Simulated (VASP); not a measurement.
# Sn3Bi (Fm-3m) in VASP: further runs

Sn3Bi is run at these levels: PBEsol+D3(BJ); tasks: single point.

All numbers are computed with VASP 6.6.1; they aren't measurements. Logs are shortened: lines on timing, memory, paths and dates and some standing lists are left out, and cuts for length are marked.

**1. The cell of the first run**

Symmetry: Fm-3m, No. 225, cubic system. Conventional cell: a = 7.416 Å, b = 7.416 Å, c = 7.416 Å, α = 90.00°, β = 90.00°, γ = 90.00°. Within 4.2 Å of Sn (site symmetry m-3m) lie 8 Sn at 3.21 Å and 6 Bi at 3.71 Å. Within 4.2 Å of Sn (site symmetry -43m) lie 10 Sn at 3.21 to 3.71 Å and 4 Bi at 3.21 Å. Bi (site symmetry m-3m) has 14 Sn at 3.21 to 3.71 Å within 4.2 Å.

**2. Single point, PBEsol+D3(BJ)**

INCAR

```
SYSTEM = Sn3Bi
PREC = Accurate
ENCUT = 500
EDIFF = 1E-6
ISMEAR = -1
SIGMA = 0.1
LREAL = .FALSE.
LASPH = .TRUE.
NELM = 120
ALGO = Normal
ISIF = 2
LWAVE = .FALSE.
LCHARG = .FALSE.
GGA = PS
IVDW = 12
NBANDS = 36
GGA_COMPAT = .FALSE.
```

KPOINTS

```
regular mesh
0
G
  5 5 5
  0 0 0
```

POSCAR

```
Sn3Bi
1.0
    0.0000000000      3.7079004450      3.7079004450
    3.7079004450      0.0000000000      3.7079004450
    3.7079004450      3.7079004450      0.0000000000
Sn Bi
3 1
Direct
    0.0000000000      0.0000000000      0.0000000000
    0.2500000000      0.2500000000      0.2500000000
    0.7500000000      0.7500000000      0.7500000000
    0.5000000000      0.5000000000      0.5000000000
```

Potentials or basis: VASP PAW PBE potentials, release 64 (Sn_d, Bi_d).

Started as:

```
cat potpaw_PBE.64/Sn_d/POTCAR potpaw_PBE.64/Bi_d/POTCAR > POTCAR
mpirun -np 1 vasp_std > vasp.out
```

OUTCAR:

```text
SYSTEM = Sn3Bi
   PREC = Accurate
   ENCUT = 500
   EDIFF = 1E-6
   ISMEAR = -1
   LREAL = .FALSE.
   LASPH = .TRUE.
   NELM = 120
   ISIF = 2
   GGA = PS
   IVDW = 12
 IVDW          = 12

 ion  position               nearest neighbor table
   1  0.000  0.000  0.000-   3 3.21   3 3.21   3 3.21   2 3.21   3 3.21   2 3.21   2 3.21   2 3.21
                             4 3.71   4 3.71   4 3.71   4 3.71   4 3.71   4 3.71
   2  0.250  0.250  0.250-   1 3.21   1 3.21   1 3.21   1 3.21   4 3.21   4 3.21   4 3.21   4 3.21
                             3 3.71   3 3.71   3 3.71   3 3.71   3 3.71   3 3.71
   3  0.750  0.750  0.750-   4 3.21   4 3.21   4 3.21   1 3.21   4 3.21   1 3.21   1 3.21   1 3.21
                             2 3.71   2 3.71   2 3.71   2 3.71   2 3.71   2 3.71
   4  0.500  0.500  0.500-   2 3.21   2 3.21   2 3.21   2 3.21   3 3.21   3 3.21   3 3.21   3 3.21
                             1 3.71   1 3.71   1 3.71   1 3.71   1 3.71   1 3.71

  LATTYP: Found a face centered cubic cell.
 ALAT       =     7.4158008900

  Lattice vectors:

 A1 = (   0.0000000000,   3.7079004450,   3.7079004450)
 A2 = (   3.7079004450,   0.0000000000,   3.7079004450)
 A3 = (   3.7079004450,   3.7079004450,   0.0000000000)

Analysis of symmetry for initial positions (statically):
=====================================================================
 Subroutine PRICEL returns:
 Original cell was already a primitive cell.

 Routine SETGRP: Setting up the symmetry group for a
 face centered cubic supercell.

 Subroutine GETGRP returns: Found 48 space group operations
 (whereof 48 operations were pure point group operations)
 out of a pool of 48 trial point group operations.

The static configuration has the point symmetry O_h .

Analysis of symmetry for dynamics (positions and initial velocities):
=====================================================================
 Subroutine PRICEL returns:
 Original cell was already a primitive cell.

 Routine SETGRP: Setting up the symmetry group for a
 face centered cubic supercell.

 Subroutine GETGRP returns: Found 48 space group operations
 (whereof 48 operations were pure point group operations)
 out of a pool of 48 trial point group operations.

The dynamic configuration has the point symmetry O_h .

 Subroutine INISYM returns: Found 48 space group operations
 (whereof 48 operations are pure point group operations),
 and found     1 'primitive' translations

----------------------------------------------------------------------------------------

                                     Primitive cell

  volume of cell :     101.9563

  direct lattice vectors                    reciprocal lattice vectors
     0.000000000  3.707900445  3.707900445    -0.134847202  0.134847202  0.134847202
     3.707900445  0.000000000  3.707900445     0.134847202 -0.134847202  0.134847202
     3.707900445  3.707900445  0.000000000     0.134847202  0.134847202 -0.134847202

  length of vectors
     5.243763097  5.243763097  5.243763097     0.233562205  0.233562205  0.233562205

  position of ions in fractional coordinates (direct lattice)
     0.000000000  0.000000000  0.000000000
     0.250000000  0.250000000  0.250000000
     0.750000000  0.750000000  0.750000000
     0.500000000  0.500000000  0.500000000

  ion indices of the primitive-cell ions
   primitive index   ion index
                 1           1
                 2           2
                 3           3
                 4           4

----------------------------------------------------------------------------------------

 KPOINTS: regular mesh

Automatic generation of k-mesh.
 Grid dimensions read from file:
 generate k-points for:    5    5    5

 Generating k-lattice:

  Cartesian coordinates                     Fractional coordinates (reciprocal lattice)
    -0.026969440  0.026969440  0.026969440     0.200000000  0.000000000  0.000000000
     0.026969440 -0.026969440  0.026969440     0.000000000  0.200000000  0.000000000
     0.026969440  0.026969440 -0.026969440     0.000000000  0.000000000  0.200000000

  Length of vectors
     0.046712441  0.046712441  0.046712441

  Shift w.r.t. Gamma in fractional coordinates (k-lattice)
     0.000000000  0.000000000  0.000000000

 Subroutine IBZKPT returns following result:
 ===========================================

 Found     10 irreducible k-points:

 Following reciprocal coordinates:
            Coordinates               Weight
  0.000000  0.000000  0.000000      1.000000
  0.200000  0.000000  0.000000      8.000000
  0.400000  0.000000  0.000000      8.000000
  0.200000  0.200000  0.000000      6.000000
  0.400000  0.200000  0.000000     24.000000
 -0.400000  0.200000  0.000000     24.000000
 -0.200000  0.200000  0.000000     12.000000
  0.400000  0.400000  0.000000      6.000000
 -0.400000  0.400000  0.000000     12.000000
 -0.400000  0.400000  0.200000     24.000000
   k-points           NKPTS =     10   k-points in BZ     NKDIM =     10   number of bands    NBANDS=     36
   number of dos      NEDOS =    301   number of ions     NIONS =      4
   total plane-waves  NPLWV =  64000
   dimension x,y,z NGX =    40 NGY =   40 NGZ =   40
   dimension x,y,z NGXF=    80 NGYF=   80 NGZF=   80
   ions per type =               3   1
   NGX,Y,Z   is equivalent  to a cutoff of  12.68, 12.68, 12.68 a.u.
   NGXF,Y,Z  is equivalent  to a cutoff of  25.36, 25.36, 25.36 a.u.
 SYSTEM =  Sn3Bi
   PREC   = accura    normal or accurate (medium, high low for compatibility)
   ISTART =      0    job   : 0-new  1-cont  2-samecut
   ICHARG =      2    charge: 1-file 2-atom 10-const
   ISPIN  =      1    spin polarized calculation?
   LNONCOLLINEAR =      F non collinear calculations
   LSORBIT =      F    spin-orbit coupling
   LASPH  =      T    aspherical Exc in radial PAW
   ENCUT  =  500.0 eV  36.75 Ry    6.06 a.u.   9.56  9.56  9.56*2*pi/ulx,y,z
   NELM   =    120;   NELMIN=  2; NELMDL= -5     # of ELM steps
   EDIFF  = 0.1E-05   stopping-criterion for ELM
   LREAL  =      F    real-space projection
   EDIFFG = 0.1E-04   stopping-criterion for IOM
   NSW    =      0    number of steps for IOM
   IBRION =     -1    ionic relax: 0-MD 1-quasi-New 2-CG
   NFREE  =      0    steps in history (QN), initial steepest desc. (CG)
   ISIF   =      2    stress and relaxation
   ISYM   =      2    0-nonsym 1-usesym 2-fastsym
   POTIM  = 0.5000    time-step for ionic-motion
   TEBEG  =    0.0;   TEEND  =   0.0 temperature during run
   PSTRESS=    0.0 pullay stress
   NELECT =      57.0000    total number of electrons
   NUPDOWN=      -1.0000    fix difference up-down
   EMIN   =  10.00;   EMAX   =-10.00  energy-range for DOS
   EFERMI =   0.00;   METHOD = LEGACY
   ISMEAR =    -1;   SIGMA  =   0.10  broadening in eV -4-tet -1-fermi 0-gaus
   EFERMI_NEDOS =   21; number of points for ismear=-14 and -15
   IALGO  =     38    algorithm
   IMIX   =      4    mixing-type and parameters
     AMIX     =   0.40;   BMIX     =  1.00
     AMIX_MAG =   1.60;   BMIX_MAG =  1.00
  volume/ion in A,a.u.               =      25.49       172.01
  Fermi-wavevector in a.u.,A,eV,Ry     =   1.348637  2.548554 24.746570  1.818822
  Thomas-Fermi vector in A             =   2.476290
   LORBIT       =      0    0 simple, 1 ext, 2 COOP (PROOUT), +10 PAW based schemes
   GGA     = PS    functional components
   LHFCALC =     F    Hartree Fock is set to
   AEXX    =    0.0000 exact exchange contribution
   IVDW    =    12    specifies the selected vdW correction
   LEPSILON=     F    determine dielectric tensor
   LRPA    =     F    only Hartree local field effects (RPA)
 non-spin polarized calculation
  energy-cutoff  :      500.00
  volume of cell :      101.96
 maximum number of plane-waves:      2637
 NGX is ok and might be reduce to    40
   NGX = 19   NGY = 19   NGZ = 19

 number of electron      57.0000025 magnetization

 Free energy of the ion-electron system (eV)
  ---------------------------------------------------
  ext. energy  EPLUGINS =         0.00000000
  ---------------------------------------------------
  free energy    TOTEN  =       -16.66352720 eV

  energy without entropy =      -16.53114882  energy(sigma->0) =      -16.59733801

 E-fermi :   8.9291     XC(G=0): -10.9668

 val. band max:        8.8620108791   @ k =  -0.4000   0.4000   0.2000
 cond. band min:       8.9942088964   @ k =   0.2000   0.2000   0.0000
 fundamental gap:      0.1321980173
 Fermi energy:         8.9290676550

 k-point     1 :       0.0000    0.0000    0.0000
  band No.  band energies     occupation
      1     -13.7666      2.00000
      2     -13.7666      2.00000
      3     -13.7666      2.00000
      4     -13.7487      2.00000
      5     -13.7487      2.00000
      6     -12.3282      2.00000
[... 28 lines left out ...]
     35      12.8689      0.00000
     36      17.2812      0.00000

 k-point     2 :       0.2000    0.0000    0.0000
  band No.  band energies     occupation
      1     -13.7670      2.00000
      2     -13.7670      2.00000
      3     -13.7663      2.00000
      4     -13.7471      2.00000
      5     -13.7471      2.00000
      6     -12.3357      2.00000
[... 28 lines left out ...]
     35      14.0832      0.00000
     36      14.7617      0.00000

 k-point     3 :       0.4000    0.0000    0.0000
  band No.  band energies     occupation
      1     -13.7676      2.00000
      2     -13.7676      2.00000
      3     -13.7655      2.00000
      4     -13.7446      2.00000
      5     -13.7446      2.00000
      6     -12.3512      2.00000
[... 28 lines left out ...]
     35      13.5251      0.00000
     36      14.2428      0.00000
[... 196 lines left out ...]
 k-point     9 :      -0.4000    0.4000    0.0000
  band No.  band energies     occupation
      1     -13.7681      2.00000
      2     -13.7675      2.00000
      3     -13.7660      2.00000
      4     -13.7456      2.00000
      5     -13.7428      2.00000
      6     -12.3519      2.00000
[... 28 lines left out ...]
     35      13.7552      0.00000
     36      14.6172      0.00000

 k-point    10 :      -0.4000    0.4000    0.2000
  band No.  band energies     occupation
      1     -13.7679      2.00000
      2     -13.7671      2.00000
      3     -13.7663      2.00000
      4     -13.7453      2.00000
      5     -13.7431      2.00000
      6     -12.3531      2.00000
[... 28 lines left out ...]
     35      14.2155      0.00000
     36      14.3197      0.00000

------------------------ aborting loop because EDIFF is reached ----------------------------------------

 Edisp (eV)   -1.87563

 E8    (eV) :    -1.3292

  FORCE on cell =-STRESS in cart. coord.  units (eV):
  Direction    XX          YY          ZZ          XY          YZ          ZX
  --------------------------------------------------------------------------------------
  -------------------------------------------------------------------------------------
  Total       0.96612     0.96612     0.96612    -0.00000    -0.00000     0.00000
  in kB      15.18197    15.18197    15.18197    -0.00000    -0.00000     0.00000
  external pressure =       15.18 kB  Pullay stress =        0.00 kB

 VOLUME and BASIS-vectors are now :
 -----------------------------------------------------------------------------
  energy-cutoff  :      500.00
  volume of cell :      101.96
      direct lattice vectors                 reciprocal lattice vectors
     0.000000000  3.707900445  3.707900445    -0.134847202  0.134847202  0.134847202
     3.707900445  0.000000000  3.707900445     0.134847202 -0.134847202  0.134847202
     3.707900445  3.707900445  0.000000000     0.134847202  0.134847202 -0.134847202

 POSITION                                       TOTAL-FORCE (eV/Angst)
 -----------------------------------------------------------------------------------
      0.00000      0.00000      0.00000        -0.000000     -0.000000     -0.000000
      1.85395      1.85395      1.85395         0.000000      0.000000      0.000000
      5.56185      5.56185      5.56185        -0.000000     -0.000000     -0.000000
      3.70790      3.70790      3.70790        -0.000000     -0.000000     -0.000000
 -----------------------------------------------------------------------------------
    total drift:                               -0.000000      0.000000      0.000000

  FREE ENERGIE OF THE ION-ELECTRON SYSTEM (eV)
  ---------------------------------------------------
  free  energy   TOTEN  =       -18.5391561482 eV

  energy  without entropy=      -18.4067777690  energy(sigma->0) =      -18.47296696
```

It took 50 s on 1 thread of Intel Xeon 8481C, shared host; peak memory 0.25 GiB.

What came out:

```yaml
Free_energy: -18.5392 eV
Pressure: 1.5 GPa
Band_gap_on_the_k_mesh: zero (an odd number of electrons rules out a gap without spin polarisation)
Dispersion_energy_per_atom: -0.469 eV
```

Caveat: three body term missing; the PAW data sets were made with another functional, which shifts forces and pressure a little; spin-orbit coupling is left out, which moves the levels of the heavy elements.

(Continued in part 2 of 2.)

The gap in the log of VASP goes by the Fermi energy; the results here count the filled bands.